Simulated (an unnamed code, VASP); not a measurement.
# HgF2 in two plane-wave programs

Wanted: the spread between two codes on one cell, functional and k mesh. The cell is taken from a series of VASP runs on this material, whose earlier steps may have relaxed, scaled or displaced it; both programs get it as it stands.

Calculated with the unnamed code; plane waves, with VASP 6.6.1 beside it; relaxation of cell and atoms at LDA.

### 1. Set-up

It takes space group Fm-3m (No. 225, cubic). Conventional cell: a = 5.469 Å, b = 5.469 Å, c = 5.469 Å, α = 90.00°, β = 90.00°, γ = 90.00°. Hg has 8 F at 2.37 Å nearest. Nearest to F lie 4 Hg at 2.37 Å. Farther neighbours and most contacts between anions are not listed.

### 2. The unnamed code: relaxation of cell and atoms, LDA

The unnamed code runs on its default PAW (the set named soft_2) files.

The relaxed volume is the usual yardstick between codes: its relative difference is about their pressure difference at one cell divided by the bulk modulus.

input.yaml reads:

```yaml
crystal:
  lattice:
    - [0.0, 2.7345717621, 2.7345717621]
    - [2.7345717621, 0.0, 2.7345717621]
    - [2.7345717621, 2.7345717621, 0.0]
  atoms:
    - { symbol: Hg, position: [0.0, 0.0, 0.0] }
    - { symbol: F, position: [0.75, 0.75, 0.75] }
    - { symbol: F, position: [0.25, 0.25, 0.25] }
hamiltonian:
  xc: lda
  pseudopotentials: { kind: paw }
kpoints:
  mp_grid: { grid: [6, 6, 6] }
scf:
  occupations: { method: gaussian, width: 0.03 }
relax:
  f_tol: 0.01
  max_steps: 60
  cell: { stress_tol: 0.05 }
output:
  forces: true
  stress: true
  write_density: true
  write_potential: true
  elf: true
  volumetric_format: npy
```

Command:

```sh
$ dft run input.yaml --threads 4 --pin off --max-ram 9216MiB --backend cpu --events-out ev --progress --plain --runs-dir out
```

Numbers of over 12 decimals in the logs are rounded to 6 here.

What it wrote:

```text
Engine: dft, aarch64-unknown-linux-gnu
Pseudopotentials: kind: paw
Pseudopotential: Hg, paw, valence charge 20, recommended cutoff 420 eV (normal), Hg.paw
Pseudopotential: F, paw, valence charge 7, recommended cutoff 420 eV (normal), F.paw
Functional definition: SPW92
  exchange = slater_x
  correlation = pw_c
Crystal: 3 atoms, lattice volume = 40.898 Å³
Basis set: ecut = 420 eV, 821 PW (Γ)
Bands: 21, of which v1, the nominal top of the filled ones, is band 17 counted from 1 (16 counted from 0)
Symmetry: 48 space group operations
Space group: Fm-3m (ITA 225), of the structure as read, at distance tolerance 3.4e-5 Å
k-points: 16 of 216
Non-local potential: Hg, projectors of the file, l = 0: 3, l = 1: 2, l = 2: 2, l = 3: 1
Non-local potential: F, projectors of the file, l = 0: 2, l = 1: 2, l = 2: 1
PAW form: soft (Blöchl's): semilocal exchange-correlation on the pseudo side does not see the compensation charge
PAW frozen core: Hg, regenerated for the run's functional, and the local potential with it (the file was generated under x = pbe(κ = 0.804, μ = 0.219515), c = pbe(β = 0.066725))
PAW frozen core: F, regenerated for the run's functional, and the local potential with it (the file was generated under x = pbe(κ = 0.804, μ = 0.219515), c = pbe(β = 0.066725))
PAW one-centre angular grid: Hg, 590 points (default); XC on 64 Gauss nodes
PAW one-centre angular grid: F, 110 points (default); XC on 64 Gauss nodes
Initial density: superposition of atomic densities (neutral atoms: chi_scale 0, normalization atom), corrected by the library's trained network
Initial wavefunctions: pseudopotential atomic-orbital guess
Functional: x = slater, c = lda
SCF iter   1: F=—  HF=-15108.612421 eV  |F-HF|=—  |Δ(HF+E_count)|=         —  Δρ=2.21e-2  dr2=1.41e-1  ethr=1.77e-3  ⟨swp⟩=5.5  Hψ=1401  notcnv=0
preconditioner: auto → none  [insulator: Δε(μ)=0.506 eV  Ē_g=14.852 eV  σ=0.030 eV  W_gap=1.00  n_scr=14 (ndim 8)  ℏωp=29.6 eV  f_vac=0.123  D(μ)=0.00/eV (n_scr^D=0)  ε∞_Penn≈5.0]
SCF iter   2: F=—  HF=-15108.586062 eV  |F-HF|=—  |Δ(HF+E_count)|=   2.64e-2  Δρ=1.36e-2  dr2=4.40e-2  ethr=4.15e-4  ⟨swp⟩=2.0  Hψ=736  notcnv=0
SCF iter   3: F=—  HF=-15108.573211 eV  |F-HF|=—  |Δ(HF+E_count)|=   1.29e-2  Δρ=2.06e-3  dr2=8.16e-4  ethr=1.29e-4  ⟨swp⟩=2.0  Hψ=594  notcnv=0
SCF iter   4: F=—  HF=-15108.572927 eV  |F-HF|=—  |Δ(HF+E_count)|=   2.84e-4  Δρ=7.45e-4  dr2=6.85e-5  ethr=2.40e-6  ⟨swp⟩=1.1  Hψ=445  notcnv=0
SCF iter   5: F=—  HF=-15108.572899 eV  |F-HF|=—  |Δ(HF+E_count)|=   2.82e-5  Δρ=2.12e-5  dr2=9.78e-8  ethr=2.02e-7  ⟨swp⟩=2.0  Hψ=608  notcnv=0
SCF iter   6: F=-15108.572899 eV  HF=-15108.572899 eV  |F-HF|=4.37e-10  |Δ(HF+E_count)|=   1.44e-8  Δρ=2.60e-6  dr2=1.60e-9  ethr=2.88e-10  ⟨swp⟩=5.7  Hψ=1841  notcnv=0
SCF 1 converged in 6 iterations: F = -15108.572899 eV  dr2 = 1.60e-9
  greatest PAW one-centre occupation: 1.000 electrons in one spin orbital (limit 2), on the Hg atom at site 0 (counted from 0), in its partial waves of l = 0
relax step   1: F+E_penalty+E_count = -15108.57289855 eV  Δ(F+E_penalty+E_count) = +0.000e0 eV  max|allowed force component| = 9.252e-18 eV/Å  Δτ_max = 0.0000 Å  P = -1.026 GPa  Ω = 40.898 Å³  (6 SCF iters, dr2 threshold 1.00e-7 eV, accepted)
[...]
relax step   2: F+E_penalty+E_count = -15108.57618278 eV  Δ(F+E_penalty+E_count) = -3.284e-3 eV  max|allowed force component| = 7.286e-17 eV/Å  Δτ_max = 0.0000 Å  P = +0.273 GPa  Ω = 40.478 Å³  energy of the carried Pulay correction = +2.284e-3 eV  (5 SCF iters, dr2 threshold 3.00e-7 eV, accepted)
[...]
relax step   3: F+E_penalty+E_count = -15108.57577828 eV  Δ(F+E_penalty+E_count) = +4.045e-4 eV  max|allowed force component| = 4.240e-17 eV/Å  Δτ_max = 0.0000 Å  P = -0.002 GPa  Ω = 40.566 Å³  energy of the carried Pulay correction = +1.806e-3 eV  (4 SCF iters, dr2 threshold 1.87e-7 eV, accepted)
[...]
relax step   4: F+E_penalty+E_count = -15108.57443243 eV  Δ(F+E_penalty+E_count) = +1.346e-3 eV  max|allowed force component| = 4.240e-17 eV/Å  Δτ_max = 0.0000 Å  P = -0.075 GPa  Ω = 40.566 Å³  stress off target by 7.48e-2 GPa  SCF on the basis re-selected at this cell (its energy is not comparable with the rows above)  (6 SCF iters)
[...]
relax step   5: F+E_penalty+E_count = -15108.57456596 eV  Δ(F+E_penalty+E_count) = -1.335e-4 eV  max|allowed force component| = 2.660e-17 eV/Å  Δτ_max = 0.0000 Å  P = -0.002 GPa  Ω = 40.542 Å³  energy of the carried Pulay correction = +1.278e-4 eV  (4 SCF iters, dr2 threshold 1.40e-8 eV, accepted)
[...]
relax step   6: F+E_penalty+E_count = -15108.57456596 eV  Δ(F+E_penalty+E_count) = -1.108e-9 eV  max|allowed force component| = 2.660e-17 eV/Å  Δτ_max = 0.0000 Å  P = -0.005 GPa  Ω = 40.542 Å³  stress off target by 4.67e-3 GPa  SCF on the basis re-selected at this cell (its energy is not comparable with the rows above)  (4 SCF iters)
basis re-selected at this cell: Δ(F+E_penalty+E_count) = -1.108e-9 eV, ΔP = -0.002 GPa vs the last step (what re-selecting the basis moved, of the pressure what is left beyond the Pulay correction that the steps carried, after the strain that the cell walked since its last selection, with what the two solves' SCF thresholds leave and, on support functions, any second-order correction that the steps lacked; it is no m [...]
SCF converged after 4 iterations
Free energy (F): -15108.574566 eV
Harris-Foulkes:  -15108.574566 eV  (|F-HF|=3.64e-12)
Internal energy: -15108.574566 eV  (E = F + TS)
E sigma→0 (E₀):  -15108.574566 eV
Fermi energy:    7.818936 eV
--- Per-component energies (eV) ---
  E_band       = -474.455202
  E_kinetic    = 1010.788386
  E_local      = -3730.713653  (includes V_loc(G=0)·N_el)
  E_nonlocal   = 236.964775
  E_hartree    = 1523.973050
  E_xc         = -371.829842
  E_vxc        = -459.913366  (∫ρ·V_xc dr)
  E_paw        = -10030.096808  (= ΣΔE_a)
  E_vpaw       = -579.532790  (= ΣTr[D̂ρ^β])
  E_aug_tail   = 0.005321  (compensation charges beyond the density's cutoff)
  E_ewald      = -3748.468391
  E_core_change = 0.802596  (= ΣΔE_core)
  E_smearing   = -0.000000  (= −TS)
  E_closure    = -0.000000  (closes the sum)
  Σ components = -15108.574566   (vs F -15108.574566, Δ=0.00e0)
--- Forces (eV/Å), atoms counted from 1 ---
  atom   1  Hg     0.00000000    -0.00000000     0.00000000
  atom   2  F      0.00000000    -0.00000000     0.00000000
  atom   3  F      0.00000000     0.00000000    -0.00000000
  max |Σ_I F_I| component: 2.08e-17 eV/Å
--- Stress (GPa, compression-positive) ---
       -0.004671      -0.000000       0.000000
       -0.000000      -0.004671      -0.000000
       -0.000000      -0.000000      -0.004671
  P = ⅓ Tr σ = -0.0047 GPa (-0.047 kbar)
--- Band table (eV; the first three rows and the last of 16) ---
  k-point 0: bands = [... 13 lower, 5.6523, 7.4714, 7.4714, 7.4714, 8.1651, 19.0180, 19.0180, 19.0180]
  k-point 1: bands = [... 13 lower, 5.6181, 7.0217, 7.3883, 7.3883, 9.3239, 17.5877, 19.4194, 19.4194]
  k-point 2: bands = [... 13 lower, 5.2643, 5.8549, 7.3231, 7.3231, 11.1357, 16.0515, 20.3012, 20.3012]
  k-point 15: bands = [... 13 lower, 5.1528, 6.0265, 6.4230, 7.2079, 12.7619, 16.9886, 18.0533, 19.1215]
--- Relaxed structure (4 steps of the walk, 4 accepted, 2 SCFs on fresh bases) ---
  F+E_penalty+E_count = -15108.57456596 eV   max|allowed force component| = 2.660e-17 eV/Å   (the final SCF, on the basis selected at the relaxed cell)
  cell:  # Å, volume = 40.5419 Å³
    - [0, 2.726620, 2.726620]
    - [2.726620, 0, 2.726620]
    - [2.726620, 2.726620, 0]
  atoms:
    - { symbol: Hg, position: [0, 0, 0] }
    - { symbol: F, position: [0.750000, 0.750000, 0.750000] }
    - { symbol: F, position: [0.25, 0.25, 0.25] }
```

Elapsed: 1.8 s, on 4 threads of Arm Neoverse V1, shared host; peak memory 0.38 GiB.

### 3. VASP: relaxation of cell and atoms, LDA

The same cell, functional (in two slightly different forms), mesh and smearing now go to VASP, with its own data sets and cutoff.

Lines of VASP's logs that name or quote its potential files are left out.

INCAR reads:

```
SYSTEM = HgF2
PREC = Accurate
ENCUT = 520
EDIFF = 1E-06
NELM = 100
ISMEAR = 0
SIGMA = 0.03
LREAL = .FALSE.
ALGO = Normal
GGA = CA
NBANDS = 19
LORBIT = 11
LWAVE = .FALSE.
LCHARG = .FALSE.
KPAR = 4
IBRION = 2
NSW = 50
ISIF = 3
EDIFFG = -0.006
```

POSCAR reads:

```
HgF2
1.0
    0.0000000000      2.7345717621      2.7345717621
    2.7345717621      0.0000000000      2.7345717621
    2.7345717621      2.7345717621      0.0000000000
Hg F
1 2
Direct
    0.0000000000      0.0000000000      0.0000000000
    0.7500000000      0.7500000000      0.7500000000
    0.2500000000      0.2500000000      0.2500000000
```

KPOINTS reads:

```
Automatic mesh
0
Gamma
6 6 6
0 0 0
```

Potentials, in the order of the species: Hg and F (LDA family, release 64).

Command:

```sh
$ mpirun -np 4 vasp_std
```

What it wrote:

```text
[banner, memory and clock lines left out]
running    4 mpi-ranks, on    1 nodes
 distrk:  each k-point on    1 cores,    4 groups
 distr:  one band on    1 cores,    1 groups

 POSCAR found type information on POSCAR HgF
 POSCAR found :  2 types and       3 ions
 LDA part: xc-table for (Slater(with rela. corr.)+CA(PZ))
 , standard interpolation
 POSCAR, INCAR and KPOINTS ok, starting setup
 FFT: planning ... GRIDC
 FFT: planning ... GRID_SOFT
 FFT: planning ... GRID
 WAVECAR not read
 entering main loop
       N       E                     dE             d eps       ncg     rms          rms(c)
DAV:   1     0.197579624257E+03    0.19758E+03   -0.15262E+04   632   0.136E+03
DAV:   2    -0.240886998823E+01   -0.19999E+03   -0.19257E+03   660   0.348E+02
DAV:   3    -0.113914899613E+02   -0.89826E+01   -0.89539E+01   682   0.783E+01
DAV:   4    -0.114357659663E+02   -0.44276E-01   -0.44273E-01   656   0.573E+00
DAV:   5    -0.114359329908E+02   -0.16702E-03   -0.16702E-03   680   0.321E-01    0.115E+01
DAV:   6    -0.996217021665E+01    0.14738E+01   -0.40218E+00   785   0.298E+01    0.928E+00
DAV:   7    -0.993624923144E+01    0.25921E-01   -0.47517E-01   620   0.724E+00    0.548E+00
DAV:   8    -0.990641923362E+01    0.29830E-01   -0.11509E-01   647   0.323E+00    0.561E-01
DAV:   9    -0.990160994384E+01    0.48093E-02   -0.15221E-02   743   0.155E+00    0.115E-01
DAV:  10    -0.990174255865E+01   -0.13261E-03   -0.24575E-03   635   0.598E-01    0.628E-02
DAV:  11    -0.990176191788E+01   -0.19359E-04   -0.11401E-04   663   0.205E-01    0.522E-02
DAV:  12    -0.990175158200E+01    0.10336E-04   -0.33581E-05   759   0.108E-01    0.849E-03
DAV:  13    -0.990175173219E+01   -0.15019E-06   -0.47290E-06   638   0.222E-02
   1 F= -.99017517E+01 E0= -.99017517E+01  d E =-.990175E+01
 curvature:   0.00 expect dE= 0.000E+00 dE for cont linesearch  0.000E+00
 trial: gam= 0.00000 g(F)=  0.215E-46 g(S)=  0.162E-04 ort = 0.000E+00 (trialstep = 0.100E+01)
 search vector abs. value=  0.162E-04
 bond charge predicted
       N       E                     dE             d eps       ncg     rms          rms(c)
DAV:   1    -0.990196659176E+01   -0.21501E-03   -0.41407E-03   644   0.681E-01    0.113E-01
DAV:   2    -0.990177038506E+01    0.19621E-03   -0.66695E-04   641   0.224E-01    0.216E-02
DAV:   3    -0.990175459790E+01    0.15787E-04   -0.38462E-05   632   0.125E-01    0.317E-02
DAV:   4    -0.990175268321E+01    0.19147E-05   -0.54836E-06   605   0.261E-02    0.245E-02
DAV:   5    -0.990175198445E+01    0.69876E-06   -0.12076E-06   359   0.106E-02
   2 F= -.99017520E+01 E0= -.99017520E+01  d E =-.252260E-06
 trial-energy change:   -0.000000  1 .order   -0.000002   -0.000016    0.000012
 step:   0.5681(harm=  0.5681)  dis= 0.00000  next Energy=    -9.901756 (dE=-0.461E-05)
 reached required accuracy - stopping structural energy minimisation
```

From OUTCAR (step 3):

```text
ion  position               nearest neighbor table
   1  0.000  0.000  0.000-   2 2.37   2 2.37   2 2.37   2 2.37   3 2.37   3 2.37   3 2.37   3 2.37

  LATTYP: Found a face centered cubic cell.
 ALAT       =     5.4691435242

 Subroutine GETGRP returns: Found 48 space group operations
 (whereof 48 operations were pure point group operations)

The static configuration has the point symmetry O_h .

 Found     16 irreducible k-points:

   k-points           NKPTS =     16   k-points in BZ     NKDIM =     16   number of bands    NBANDS=     19

   dimension x,y,z NGX =    30 NGY =   30 NGZ =   30
   dimension x,y,z NGXF=    60 NGYF=   60 NGZF=   60

   ENCUT  =  520.0 eV  38.22 Ry    6.18 a.u.   7.19  7.19  7.19*2*pi/ulx,y,z

   NELECT =      26.0000    total number of electrons

 k-points in reciprocal lattice and weights: Automatic mesh
   0.00000000  0.00000000  0.00000000       0.005
   0.16666667  0.00000000  0.00000000       0.037
   0.33333333  0.00000000  0.00000000       0.037
   0.50000000  0.00000000  0.00000000       0.019
   0.16666667  0.16666667  0.00000000       0.028
   0.33333333  0.16666667  0.00000000       0.111
   0.50000000  0.16666667  0.00000000       0.111
  -0.33333333  0.16666667  0.00000000       0.111
  -0.16666667  0.16666667  0.00000000       0.056
[...]
-0.33333333  0.33333333  0.16666667       0.111
  -0.33333333  0.50000000  0.16666667       0.056

 average (electrostatic) potential at core
       1 -41.0042       2 -77.7894       3 -77.7894

 E-fermi :  -0.6008

 k-point     1 :       0.0000    0.0000    0.0000
  band No.  band energies     occupation
    ...
      9      -2.5706      2.00000
     10      -2.5706      2.00000
     11      -0.8195      2.00000
     12      -0.8195      2.00000
     13      -0.8195      2.00000
     14      -0.1093      0.00000
     15      10.7356      0.00000
     16      10.7356      0.00000
     17      10.7356      0.00000
     18      14.4432      0.00000
    ...

 k-point     2 :       0.1667    0.0000    0.0000
  band No.  band energies     occupation
    ...
      9      -2.6132      2.00000
     10      -2.6132      2.00000
     11      -1.2631      2.00000
     12      -0.9004      2.00000
     13      -0.9004      2.00000
     14       1.0498      0.00000
     15       9.3112      0.00000
     16      11.1296      0.00000
     17      11.1296      0.00000
     18      16.4124      0.00000
    ...

 k-point     3 :       0.3333    0.0000    0.0000
  band No.  band energies     occupation
    ...
      9      -2.9720      2.00000
     10      -2.9720      2.00000
     11      -2.4180      2.00000
     12      -0.9612      2.00000
     13      -0.9612      2.00000
     14       2.8568      0.00000
     15       7.7781      0.00000
     16      11.9936      0.00000
     17      11.9936      0.00000
     18      17.0551      0.00000
    ...

  Total        0.0139358      0.0139358      0.0139358      0.0000000      0.0000000      0.0000000
  in kB        0.5464235      0.5464235      0.5464235      0.0000000      0.0000000      0.0000000
  external PRESSURE =       0.5464235 kB  Pullay stress =       0.0000000 kB

  energy-cutoff  :      520.00
  volume of cell :       40.86
      direct lattice vectors                 reciprocal lattice vectors
     0.000000000  2.733765634  2.733765634    -0.182897902  0.182897902  0.182897902
     2.733765634  0.000000000  2.733765634     0.182897902 -0.182897902  0.182897902
     2.733765634  2.733765634 -0.000000000     0.182897902  0.182897902 -0.182897902

 POSITION                                       TOTAL-FORCE (eV/Angst)
 -----------------------------------------------------------------------------------
      2.73377      5.46753      2.73377        -0.000000     -0.000000      0.000000
      4.10065      4.10065      4.10065        -0.000000     -0.000000     -0.000000
      1.36688      1.36688      1.36688         0.000000      0.000000      0.000000
 -----------------------------------------------------------------------------------
    total drift:                                0.000000     -0.000000      0.000000

  FREE ENERGIE OF THE ION-ELECTRON SYSTEM (eV)
  ---------------------------------------------------
  free  energy   TOTEN  =        -9.9017519844 eV

  energy  without entropy=       -9.9017519844  energy(sigma->0) =       -9.90175198

 reached required accuracy - stopping structural energy minimisation

 total charge
# of ion       s       p       d       tot
------------------------------------------
    1        0.388   0.252   9.586  10.226
    2        1.736   4.276   0.000   6.013
    3        1.736   4.276   0.000   6.013
--------------------------------------------------
tot          3.861   8.804   9.586  22.251

[... 3 further parts left out ...]
```

CONTCAR:

```
HgF2
   1.00000000000000
     0.0000000000000000    2.7337656340797580    2.7337656340797580
     2.7337656340797580    0.0000000000000000    2.7337656340797580
     2.7337656340797580    2.7337656340797580   -0.0000000000000000
  Hg              F
     1     2
Direct
     1.0000000000000000    0.0000000000000000    1.0000000000000000
     0.7500000000000000    0.7500000000000000    0.7500000000000000
     0.2500000000000000    0.2500000000000000    0.2500000000000000
```

### 4. Side by side

Known differences besides the potentials themselves: the two LDA forms differ slightly; both relaxations stop at a tolerance, which leaves soft axes loose, and VASP keeps its plane-wave basis; the data sets hold 34 valence electrons in the unnamed code (default PAW (the set named soft_2) files) and 26 in VASP; the cutoff is 420 eV in the unnamed code and 520 eV in VASP; VASP's log shows a relativistic correction to its local exchange, the unnamed code's none; the unnamed code adds a Pulay correction to the stress that steers its cell, VASP none. Total energies have different zeros and are not compared.

Both answers:

```tsv
quantity	unnamed code	VASP	difference
volume (Å³)	40.54	40.86	-0.78 %
edge a after relaxation, in the typed setting (Å)	3.856	3.866	-0.26 %
```

The walks stopped with 0.00 GPa left in the unnamed code and 0.05 GPa in VASP; each walk ends within a tolerance, so the volume difference is uncertain by about these residues over the bulk modulus, most in soft cells.

### 5. Outcome

| Quantity | Value |
| --- | --- |
| difference in volume (relaxation of cell and atoms, LDA) | -0.78 % |

In words: The difference in volume is -0.78 % (relaxation of cell and atoms, LDA), within the 1.2 % picked in this series as the mark of a large difference, as far as the stopping tolerances let one tell. How closely two codes agree says nothing of how well the functional describes the real material.

[Lines on the potential files, build, host, timing and source positions are cut from VASP's logs without a mark.]

[Logs are printed without paths, hosts, clocks, repeated set-up lines and the standing remarks that a program may print on its own settings, such as how far it seeks lower states.]

[Hosts, paths, dates, database ids (printed as entryN), source tags and the programs' standing remarks are cut or masked in the printed files.]
